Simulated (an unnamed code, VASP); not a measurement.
**AlNi: VASP beside the unnamed code**

Wanted: the spread between two codes on one cell, functional and k mesh. The cell is taken from a series of runs on this material, whose earlier steps may have relaxed, scaled, displaced or heated it; both programs get it as it stands.

Program: the unnamed code. Level of theory: plane waves, with VASP 6.6.1 beside it; PBEsol. Results are calculated unless marked as measured.

## Step 1: Starting point

It takes space group R-3m (No. 166, trigonal). Conventional cell: a = 3.885 Å, b = 3.885 Å, c = 5.085 Å, α = 90.00°, β = 90.00°, γ = 120.00°. Nearest to Al lie 8 Ni at 2.40 to 2.54 Å. Nearest to Ni lie 8 Al at 2.40 to 2.54 Å. Farther neighbours are not listed.

Structure file:

```xyz
2
Lattice="2.8101 0.0628 0.0628 0.0628 2.8101 0.0628 0.0628 0.0628 2.8101" Properties=species:S:1:pos:R:3 pbc="T T T"
Al    0.0000    0.0000    0.0000
Ni    1.4678    1.4678    1.4678
```

## Step 2: VASP: zone-centre phonons, PBEsol

Second derivatives magnify differences that forces hide, and they need a tight electronic threshold.

Lines of VASP's logs that name or quote its potential files are left out.

INCAR

```
SYSTEM = AlNi
PREC = Accurate
ENCUT = 600
EDIFF = 1E-08
NELM = 120
ISMEAR = 1
SIGMA = 0.2
LREAL = .FALSE.
ALGO = Normal
GGA = PS
NBANDS = 12
LASPH = .TRUE.
LORBIT = 11
LWAVE = .FALSE.
LCHARG = .FALSE.
ISIF = 2
IBRION = 8
GGA_COMPAT = .FALSE.
KPAR = 2
```

POSCAR

```
AlNi
1.0
    2.8100554679      0.0627859531      0.0627859531
    0.0627859531      2.8100554679      0.0627859531
    0.0627859531      0.0627859531      2.8100554679
Al Ni
1 1
Direct
    0.0000000000      0.0000000000      0.0000000000
    0.5000000000      0.5000000000      0.5000000000
```

KPOINTS

```
Automatic mesh
0
Gamma
16 16 16
0 0 0
```

Potentials, in the order of the species: Al and Ni (PBE family, release 64).

Command:

```console
$ mpirun -np 2 vasp_std
```

Numbers of over 12 decimals in the logs are rounded to 6 here.

The log of the run:

```text
[banner, memory and clock lines left out]
running    2 mpi-ranks, on    1 nodes
 distrk:  each k-point on    1 cores,    2 groups
 distr:  one band on    1 cores,    1 groups

 POSCAR found type information on POSCAR AlNi
 POSCAR found :  2 types and       2 ions
|                                                                             |
|               ----> ADVICE to this user running VASP <----                  |
|                                                                             |
|     You enforced a specific xc type in the INCAR file but a different       |
|     [... a line on the potential file left out ...]
|     I HOPE YOU KNOW WHAT YOU ARE DOING!                                     |
|                                                                             |

 LDA part: xc-table for (Slater+PW92), standard interpolation
 POSCAR, INCAR and KPOINTS ok, starting setup
 FFT: planning ... GRIDC
 FFT: planning ... GRID_SOFT
 FFT: planning ... GRID
 WAVECAR not read
 entering main loop
       N       E                     dE             d eps       ncg     rms          rms(c)
DAV:   1     0.454794065885E+02    0.45479E+02   -0.62003E+03 10112   0.130E+03
DAV:   2    -0.112928804380E+02   -0.56772E+02   -0.52295E+02 10280   0.212E+02
DAV:   3    -0.131487835582E+02   -0.18559E+01   -0.18324E+01 11880   0.445E+01
DAV:   4    -0.131749352606E+02   -0.26152E-01   -0.26141E-01 11272   0.476E+00
DAV:   5    -0.131756885576E+02   -0.75330E-03   -0.75327E-03 11976   0.896E-01    0.132E+01
DAV:   6    -0.147976544477E+02   -0.16220E+01   -0.50985E+01 11144   0.116E+02    0.152E+01
DAV:   7    -0.115140090324E+02    0.32836E+01   -0.14957E+01 11252   0.689E+01    0.105E+00
DAV:   8    -0.115026834645E+02    0.11326E-01   -0.29246E-01 12172   0.628E+00    0.105E+00
DAV:   9    -0.114871964562E+02    0.15487E-01   -0.47643E-02 12184   0.326E+00    0.207E-01
DAV:  10    -0.114867551653E+02    0.44129E-03   -0.17995E-03 12392   0.657E-01    0.853E-02
DAV:  11    -0.114867572903E+02   -0.21250E-05   -0.52363E-05 11840   0.647E-02    0.299E-02
DAV:  12    -0.114867554778E+02    0.18125E-05   -0.65952E-06 14436   0.422E-02    0.418E-03
DAV:  13    -0.114867552749E+02    0.20291E-06   -0.20262E-07 14916   0.427E-03    0.221E-03
DAV:  14    -0.114867552786E+02   -0.37580E-08   -0.93515E-09  7072   0.995E-04
   1 F= -.11486755E+02 E0= -.11487237E+02  d E =0.144580E-02
 Linear response reoptimize wavefunctions to high precision
DAV:   1    -0.114867553012E+02   -0.22561E-07   -0.53496E-09 10104   0.111E-03
DAV:   2    -0.114867553012E+02   -0.17280E-10   -0.13248E-10  5796   0.112E-04
 Linear response DOF=           2
 Linear response progress:
  Degree of freedom:   1/  2
       N       E                     dE             d eps       ncg     rms          rms(c)
RMM:   1    -0.598306331596E-02   -0.59831E-02    0.16355E-03 59583   0.660E-01
RMM:   2    -0.564299263466E-02    0.34007E-03   -0.13219E-04 40340   0.240E-01    0.616E-02
RMM:   3    -0.563538398379E-02    0.76087E-05   -0.10824E-04 43231   0.846E-02    0.307E-02
RMM:   4    -0.571489454710E-02   -0.79511E-04   -0.43560E-05 43255   0.513E-02    0.610E-03
RMM:   5    -0.572335890642E-02   -0.84644E-05   -0.25376E-06 44130   0.120E-02    0.183E-03
RMM:   6    -0.572461423445E-02   -0.12553E-05   -0.10725E-07 44614   0.272E-03    0.787E-04
RMM:   7    -0.572456217806E-02    0.52056E-07   -0.11998E-08 41510   0.125E-03    0.631E-04
RMM:   8    -0.572443440170E-02    0.12778E-06   -0.36077E-09 46166   0.439E-04    0.242E-04
RMM:   9    -0.572465710785E-02   -0.22271E-06    0.25027E-11 46735   0.136E-04    0.739E-05
RMM:  10    -0.572463909416E-02    0.18014E-07    0.49001E-10 46245   0.537E-05    0.906E-06
RMM:  11    -0.572466166379E-02   -0.22570E-07   -0.21140E-11 47030   0.255E-05    0.259E-06
RMM:  12    -0.572466026663E-02    0.13972E-08    0.14433E-11 47220   0.127E-05    0.582E-07
 first order change of Fermi-energy  -0.77195E-04
 force on displaced ion       1 direction 1 :  -7.876   1.284   1.284
 Linear response progress:
  Degree of freedom:   2/  2
       N       E                     dE             d eps       ncg     rms          rms(c)
RMM:   1    -0.186380445930E+00   -0.18638E+00   -0.97575E-02 38598   0.268E+00
RMM:   2    -0.184980720275E+00    0.13997E-02   -0.17712E-03 39480   0.516E-01    0.139E-01
RMM:   3    -0.184963005098E+00    0.17715E-04   -0.13143E-04 42094   0.100E-01    0.822E-02
RMM:   4    -0.185412300089E+00   -0.44929E-03   -0.20996E-04 45412   0.115E-01    0.582E-03
RMM:   5    -0.185389508351E+00    0.22792E-04   -0.39471E-06 46857   0.211E-02    0.356E-03
RMM:   6    -0.185381497445E+00    0.80109E-05   -0.24801E-07 43144   0.587E-03    0.243E-03
RMM:   7    -0.185372517379E+00    0.89801E-05   -0.88387E-08 42359   0.386E-03    0.598E-04
RMM:   8    -0.185365380350E+00    0.71370E-05   -0.19998E-08 48087   0.116E-03    0.921E-05
RMM:   9    -0.185364666706E+00    0.71364E-06   -0.37115E-09 48991   0.307E-04    0.274E-05
RMM:  10    -0.185364664331E+00    0.23746E-08   -0.32742E-09 49556   0.119E-04    0.208E-05
 first order change of Fermi-energy  -0.76432E-03
 force on displaced ion       2 direction 1 :  -7.880   1.286   1.286
 Linear response finished
```

From OUTCAR (step 2):

```text
ion  position               nearest neighbor table
   1  0.000  0.000  0.000-   2 2.40   2 2.40   2 2.40   2 2.40   2 2.40   2 2.40   2 2.54   2 2.54

  LATTYP: Found a trigonal (rhomboedric) cell.
 ALAT       =     2.8114579642
 COS(alpha) =     0.0451407820

 Subroutine GETGRP returns: Found 12 space group operations
 (whereof 12 operations were pure point group operations)

The static configuration has the point symmetry D_3d.

 Found    417 irreducible k-points:

   k-points           NKPTS =    417   k-points in BZ     NKDIM =    417   number of bands    NBANDS=     12

   dimension x,y,z NGX =    24 NGY =   24 NGZ =   24
   dimension x,y,z NGXF=    48 NGYF=   48 NGZF=   48

   ENCUT  =  600.0 eV  44.10 Ry    6.64 a.u.   5.62  5.62  5.62*2*pi/ulx,y,z

   NELECT =      13.0000    total number of electrons

 k-points in reciprocal lattice and weights: Automatic mesh
   0.00000000  0.00000000  0.00000000       0.000
   0.06250000 -0.00000000 -0.00000000       0.001
   0.12500000 -0.00000000 -0.00000000       0.001
   0.18750000 -0.00000000 -0.00000000       0.001
   0.25000000 -0.00000000 -0.00000000       0.001
   0.31250000 -0.00000000 -0.00000000       0.001
   0.37500000 -0.00000000 -0.00000000       0.001
   0.43750000 -0.00000000 -0.00000000       0.001
   0.50000000 -0.00000000 -0.00000000       0.001
[...]
-0.43750000  0.50000000  0.43750000       0.001
   0.50000000  0.50000000  0.50000000       0.000

 average (electrostatic) potential at core
       1 -68.6477       2 -80.4750

  Total        1.6596746      1.6596746      1.6596746     -0.8196799     -0.8196799     -0.8196799
  in kB      120.0134883    120.0134883    120.0134883    -59.2722470    -59.2722470    -59.2722470
  external PRESSURE =     120.0134883 kB  Pullay stress =       0.0000000 kB

  energy-cutoff  :      600.00
  volume of cell :       22.16
      direct lattice vectors                 reciprocal lattice vectors
     2.810055468  0.062785953  0.062785953     0.356212748 -0.007785030 -0.007785030
     0.062785953  2.810055468  0.062785953    -0.007785030  0.356212748 -0.007785030
     0.062785953  0.062785953  2.810055468    -0.007785030 -0.007785030  0.356212748

 POSITION                                       TOTAL-FORCE (eV/Angst)
 -----------------------------------------------------------------------------------
      0.00000      0.00000      0.00000        -0.000000     -0.000000      0.000000
      1.46781      1.46781      1.46781         0.000000      0.000000     -0.000000
 -----------------------------------------------------------------------------------
    total drift:                                0.000000      0.000000     -0.000000

 Eigenvectors and eigenvalues of the dynamical matrix
 ----------------------------------------------------

   1 f  =   11.006490 THz    69.155817 2PiTHz  367.136994 cm-1    45.519165 meV
             X         Y         Z           dx          dy          dz
      0.000000  0.000000  0.000000     0.644899   -0.497181   -0.147718
      1.467814  1.467814  1.467814    -0.437419    0.337226    0.100193

   2 f  =   11.006490 THz    69.155817 2PiTHz  367.136994 cm-1    45.519165 meV
             X         Y         Z           dx          dy          dz
      0.000000  0.000000  0.000000    -0.201763   -0.457618    0.659380
      1.467814  1.467814  1.467814     0.136851    0.310391   -0.447241

   3 f  =    8.377827 THz    52.639442 2PiTHz  279.454243 cm-1    34.647895 meV
             X         Y         Z           dx          dy          dz
      0.000000  0.000000  0.000000     0.477882    0.477882    0.477882
      1.467814  1.467814  1.467814    -0.323979   -0.323979   -0.323979

   4 f/i=    0.000456 THz     0.002866 2PiTHz    0.015215 cm-1     0.001886 meV
             X         Y         Z           dx          dy          dz
      0.000000  0.000000  0.000000     0.323979    0.323979    0.323979
      1.467814  1.467814  1.467814     0.477882    0.477882    0.477882

   5 f/i=    0.001873 THz     0.011771 2PiTHz    0.062492 cm-1     0.007748 meV
             X         Y         Z           dx          dy          dz
      0.000000  0.000000  0.000000     0.008217    0.392751   -0.400967
      1.467814  1.467814  1.467814     0.012114    0.579043   -0.591157

   6 f/i=    0.001873 THz     0.011771 2PiTHz    0.062492 cm-1     0.007748 meV
             X         Y         Z           dx          dy          dz
      0.000000  0.000000  0.000000    -0.458253    0.236243    0.222011
      1.467814  1.467814  1.467814    -0.675615    0.348299    0.327316

 ELASTIC MODULI CONTR FROM IONIC RELAXATION (kBar)
 Direction    XX          YY          ZZ          XY          YZ          ZX
 --------------------------------------------------------------------------------
 XX           0.0000      0.0000      0.0000      0.0000      0.0000      0.0000
 YY           0.0000      0.0000      0.0000      0.0000      0.0000      0.0000
 ZZ           0.0000      0.0000      0.0000      0.0000      0.0000      0.0000
 XY           0.0000      0.0000      0.0000      0.0000      0.0000      0.0000
 YZ           0.0000      0.0000      0.0000      0.0000      0.0000      0.0000
 ZX           0.0000      0.0000      0.0000      0.0000      0.0000      0.0000
 --------------------------------------------------------------------------------
```

This run has no spin polarisation, so a moment on Ni, if there is one, isn't seen. Its electron count is odd, so without a moment it is a metal by construction. Energies printed during the response cycles are not total energies of the cell.

## Step 3: unnamed code: zone-centre phonons, PBEsol

The unnamed code runs on its PAW soft_1 files.

The same cell, functional, mesh and smearing now go to the unnamed code, which takes its cutoff from its data sets.

input.yaml

```yaml
crystal:
  lattice:
    - [2.8100554679, 0.0627859531, 0.0627859531]
    - [0.0627859531, 2.8100554679, 0.0627859531]
    - [0.0627859531, 0.0627859531, 2.8100554679]
  atoms:
    - { symbol: Al, position: [0.0, 0.0, 0.0] }
    - { symbol: Ni, position: [0.5, 0.5, 0.5] }
kpoints:
  mp_grid: { grid: [16, 16, 16] }
hamiltonian:
  xc: pbesol
  pseudopotentials: { kind: paw, paw: { folder: soft_1 }, xc_functional: pbe }
scf:
  occupations: { method: methfessel_paxton, width: 0.2 }
output:
  eigenvalues: true
phonons:
  method: dfpt
```

Command:

```console
$ dft run input.yaml --threads 4 --pin off --max-ram 10240MiB --backend cpu --events-out ev --progress --plain --runs-dir out
```

The log of the run:

```text
Engine: dft, x86_64-unknown-linux-gnu
Pseudopotentials: kind: paw
Pseudopotential: Al, paw, valence charge 3, recommended cutoff 420 eV (normal), soft_1/Al.paw
Pseudopotential: Ni, paw, valence charge 18, recommended cutoff 420 eV (normal), soft_1/Ni.paw
Functional definition: PBEsol
  exchange = pbesol_x
  correlation = pbesol_c
Crystal: 2 atoms, lattice volume = 22.157 Å³
Basis set: ecut = 420 eV, 443 PW (Γ), exchange–correlation on 40×40×40 points (8 copies of the dense FFT grid, shifted against one another)
Bands: 15, of which v1, the nominal top of the filled ones, is band 11 counted from 1 (10 counted from 0)
Symmetry: 12 space group operations
k-points: 1098 of 4096 (irreducible under 2 space group operations, time reversal used)
Non-local potential: Al, projectors of the file, l = 0: 2, l = 1: 2, l = 2: 1
Non-local potential: Ni, projectors of the file, l = 0: 3, l = 1: 2, l = 2: 3, l = 3: 1
PAW form: soft (Blöchl's): semilocal exchange-correlation on the pseudo side does not see the compensation charge
PAW frozen core: Al, regenerated for the run's functional, and the local potential with it (the file was generated under x = pbe(κ = 0.804, μ = 0.219515), c = pbe(β = 0.066725))
PAW frozen core: Ni, regenerated for the run's functional, and the local potential with it (the file was generated under x = pbe(κ = 0.804, μ = 0.219515), c = pbe(β = 0.066725))
PAW one-centre angular grid: Al, 110 points (default); XC on 64 Gauss nodes
PAW one-centre angular grid: Ni, 590 points (default); XC on 64 Gauss nodes
Initial density: superposition of atomic densities (chi_scale 0.1, normalization cell, long waves kept (reshape's long-wave potential 0.00 eV rms))
Initial wavefunctions: pseudopotential atomic-orbital guess
Functional: x = pbesol(κ = 0.804, μ = 0.123457), c = pbesol(β = 0.046)
SCF iter   1: F=—  HF=-6331.096559 eV  |F-HF|=—  |Δ(HF+E_count)|=         —  Δρ=6.63e-2  dr2=1.04e0  ethr=3.10e-3  ⟨swp⟩=4.0  Hψ=72892  notcnv=0
preconditioner: auto → none  [metal: Δε(μ)=0.011 eV  Ē_g=10.673 eV  σ=0.200 eV  W_gap=0.04  n_scr=6 (ndim 8)  ℏωp=28.4 eV  f_vac=0.000  D(μ)=0.52/eV (n_scr^D=0)  sad-step TF]
SCF iter   2: F=—  HF=-6330.962468 eV  |F-HF|=—  |Δ(HF+E_count)|=   1.34e-1  S|Δr|=    0.00e0  Δρ=5.25e-2  dr2=6.77e-1  ethr=3.10e-3  ⟨swp⟩=2.0  Hψ=29310  notcnv=0  defer=228
SCF iter   3: F=—  HF=-6330.785430 eV  |F-HF|=—  |Δ(HF+E_count)|=   1.77e-1  S|Δr|=    0.00e0  Δρ=1.48e-2  dr2=4.80e-2  ethr=3.10e-3  ⟨swp⟩=2.0  Hψ=20850  notcnv=0  defer=228
SCF iter   4: F=—  HF=-6330.776341 eV  |F-HF|=—  |Δ(HF+E_count)|=   9.09e-3  S|Δr|=    0.00e0  Δρ=4.48e-3  dr2=2.42e-3  ethr=2.29e-4  ⟨swp⟩=1.2  Hψ=25266  notcnv=0  defer=259
SCF iter   5: F=—  HF=-6330.776255 eV  |F-HF|=—  |Δ(HF+E_count)|=   8.62e-5  S|Δr|=    0.00e0  Δρ=1.13e-3  dr2=1.24e-4  ethr=1.15e-5  ⟨swp⟩=2.2  Hψ=22537  notcnv=0  defer=248
SCF iter   6: F=—  HF=-6330.776207 eV  |F-HF|=—  |Δ(HF+E_count)|=   4.80e-5  S|Δr|=    0.00e0  Δρ=2.86e-4  dr2=8.33e-6  ethr=5.90e-7  ⟨swp⟩=2.3  Hψ=24167  notcnv=0  defer=248
SCF iter   7: F=—  HF=-6330.776201 eV  |F-HF|=—  |Δ(HF+E_count)|=   6.67e-6  S|Δr|=    0.00e0  Δρ=3.43e-5  dr2=1.30e-7  ethr=3.97e-8  ⟨swp⟩=2.3  Hψ=23748  notcnv=0  defer=248
SCF iter   8: F=—  HF=-6330.776207 eV  |F-HF|=—  |Δ(HF+E_count)|=   6.12e-6  S|Δr|=    0.00e0  Δρ=2.31e-6  dr2=6.39e-10  ethr=6.17e-10  ⟨swp⟩=2.3  Hψ=24595  notcnv=0  defer=254
SCF iter   9: F=-6330.776207 eV  HF=-6330.776207 eV  |F-HF|=1.82e-12  |Δ(HF+E_count)|=  1.47e-10  S|Δr|=    0.00e0  Δρ=8.98e-8  dr2=8.85e-13  ethr=1.00e-12  ⟨swp⟩=5.3  Hψ=82938  notcnv=0
SCF 1 converged in 9 iterations: F = -6330.776207 eV  dr2 = 8.85e-13
  greatest PAW one-centre occupation: 1.001 electrons in one spin orbital (limit 2), on the Ni atom at site 1 (counted from 0), in its partial waves of l = 1
DFPT response loops at Γ: preconditioner auto → Kerker (q_TF=auto, 2.704 Å⁻¹) (partly filled bands, converged f_vac=0.000); β = 1.00, the filter's whole step (`scf.mixing.beta` (0.50) is not read by the response loops under this deck's `scf.mixing.preconditioner`; to damp them name `kerker` or `kerker_dos`, under which they read `scf.mixing.beta`, and type it under 1.00, their step now; both keys bind the ground state too); Broyden in place of MSR1
SCF converged after 9 iterations
Stability not checked: this state was not tested for a lower state beside it, because cold or Methfessel-Paxton smearing, or corrected tetrahedra, fill the levels in a way that the test cannot read (fill_not_monotonic; see scf.lower_state_search)
Free energy (F): -6330.776207 eV
Harris-Foulkes:  -6330.776207 eV  (|F-HF|=1.82e-12)
Internal energy: -6330.777656 eV  (E = F + TS)
E sigma→0 (E₀):  -6330.776569 eV
Entropy (-TS):   0.001449 eV (0.725 meV/atom)
Fermi energy:    15.071354 eV
--- Per-component energies (eV) ---
  E_band       = -316.672158
  E_kinetic    = 371.704903
  E_local      = -3639.446198  (includes V_loc(G=0)·N_el)
  E_nonlocal   = -105.212674
  E_hartree    = 1919.878414
  E_xc         = -152.817287
  E_vxc        = -178.951418  (∫ρ·V_xc dr)
  E_paw        = -2081.111218  (= ΣΔE_a)
  E_vpaw       = -604.524389  (= ΣTr[D̂ρ^β])
  E_aug_tail   = 0.000871  (compensation charges beyond the density's cutoff)
  E_ewald      = -2643.990893
  E_core_change = 0.216428  (= ΣΔE_core)
  E_smearing   = 0.001449  (= −TS)
  E_closure    = 0.000000  (closes the sum)
  Σ components = -6330.776207   (vs F -6330.776207, Δ=0.00e0)
--- Band table (eV; the first three rows and the last of 1098) ---
  k-point 0: bands = [... 7 lower, 13.3032, 13.3032, 13.4798, 20.7782, 20.7782, 21.1964, 23.4842, 23.4842]
  k-point 1: bands = [... 7 lower, 13.2672, 13.2933, 13.4606, 20.0515, 20.8779, 21.1792, 23.4858, 24.2620]
  k-point 2: bands = [... 7 lower, 13.1680, 13.2461, 13.4278, 18.6298, 21.1663, 21.4417, 23.4918, 25.4919]
  k-point 1097: bands = [... 7 lower, 13.9958, 13.9958, 16.1546, 17.3013, 17.3013, 19.2411, 19.6993, 20.1983]
--- Phonons (Γ-DFPT): 2 representative perturbations + reference, on 1098 of 4096 k-points (Σ response iterations 6) ---
  k mesh reduced under 2 symmetry operations, with k and −k counted as one. Each operation leaves every solved perturbation unchanged. A smaller set is not used because it would not reduce the number of displacements times k-points to solve
  ASR residual: 5.971e-5 → 0.000e0 eV/Å²; symmetrization residual: 7.813e-7 eV/Å²
  ASR residual per site (eV/Å²): 1.31e-5 5.97e-5
  Γ frequencies (cm⁻¹): 0.00 0.00 0.00 278.40 365.51 365.51
  non-analytic LO–TO correction: not included (Born effective charges unavailable; polar crystals: no LO–TO splitting at Γ)
```

It took 47 s on 4 threads of Intel Xeon at 2.50GHz (Skylake/Cascade Lake), shared host; peak memory 1.3 GiB.

## Step 4: Differences

Known differences besides the potentials themselves: the data sets hold 21 valence electrons in the unnamed code (on its PAW soft_1 files) and 13 in VASP; the cutoff is 420 eV in the unnamed code and 600 eV in VASP; the unnamed code makes its cores anew for this functional, VASP keeps those of its PBE data sets. Total energies have different zeros and are not compared.

The two programs side by side:

```tsv
quantity	unnamed code	VASP	difference
optical mode 1 (cm⁻¹)	278.4	279.5	-0.38 %
optical mode 2 to 3 (cm⁻¹)	365.5	367.1	-0.44 %
```

Modes are paired by rising frequency, not by their patterns, so a pair may set unlike modes beside each other; they are those without the splitting of longitudinal modes.

## Step 5: What came out

```json
{
 "r.m.s. difference of the optical zone-centre modes, each program's sorted by frequency (zone-centre phonons, PBEsol)": "1.5 cm⁻¹"
}
```

**Reading.** The r.m.s. difference of the optical zone-centre modes, each program's sorted by frequency is 1.5 cm⁻¹ (zone-centre phonons, PBEsol). The data sets hold unlike numbers of valence electrons (21 in the unnamed code and 13 in VASP), so part of the differences may come from the potentials. Such differences can come from data sets, numerical settings and the points named under the comparisons, not from the functional's error against experiment.

[Lines on the potential files, build, host, timing and source positions are cut from VASP's logs without a mark.]

[Logs are printed without paths, hosts, clocks, repeated set-up lines and the standing remarks that a program may print on its own settings, such as how far it seeks lower states.]

[Hosts, paths, dates, database ids (printed as entryN), source tags and the programs' standing remarks are cut or masked in the printed files.]

[VASP runs that did not converge can be left out without a line of their own.]
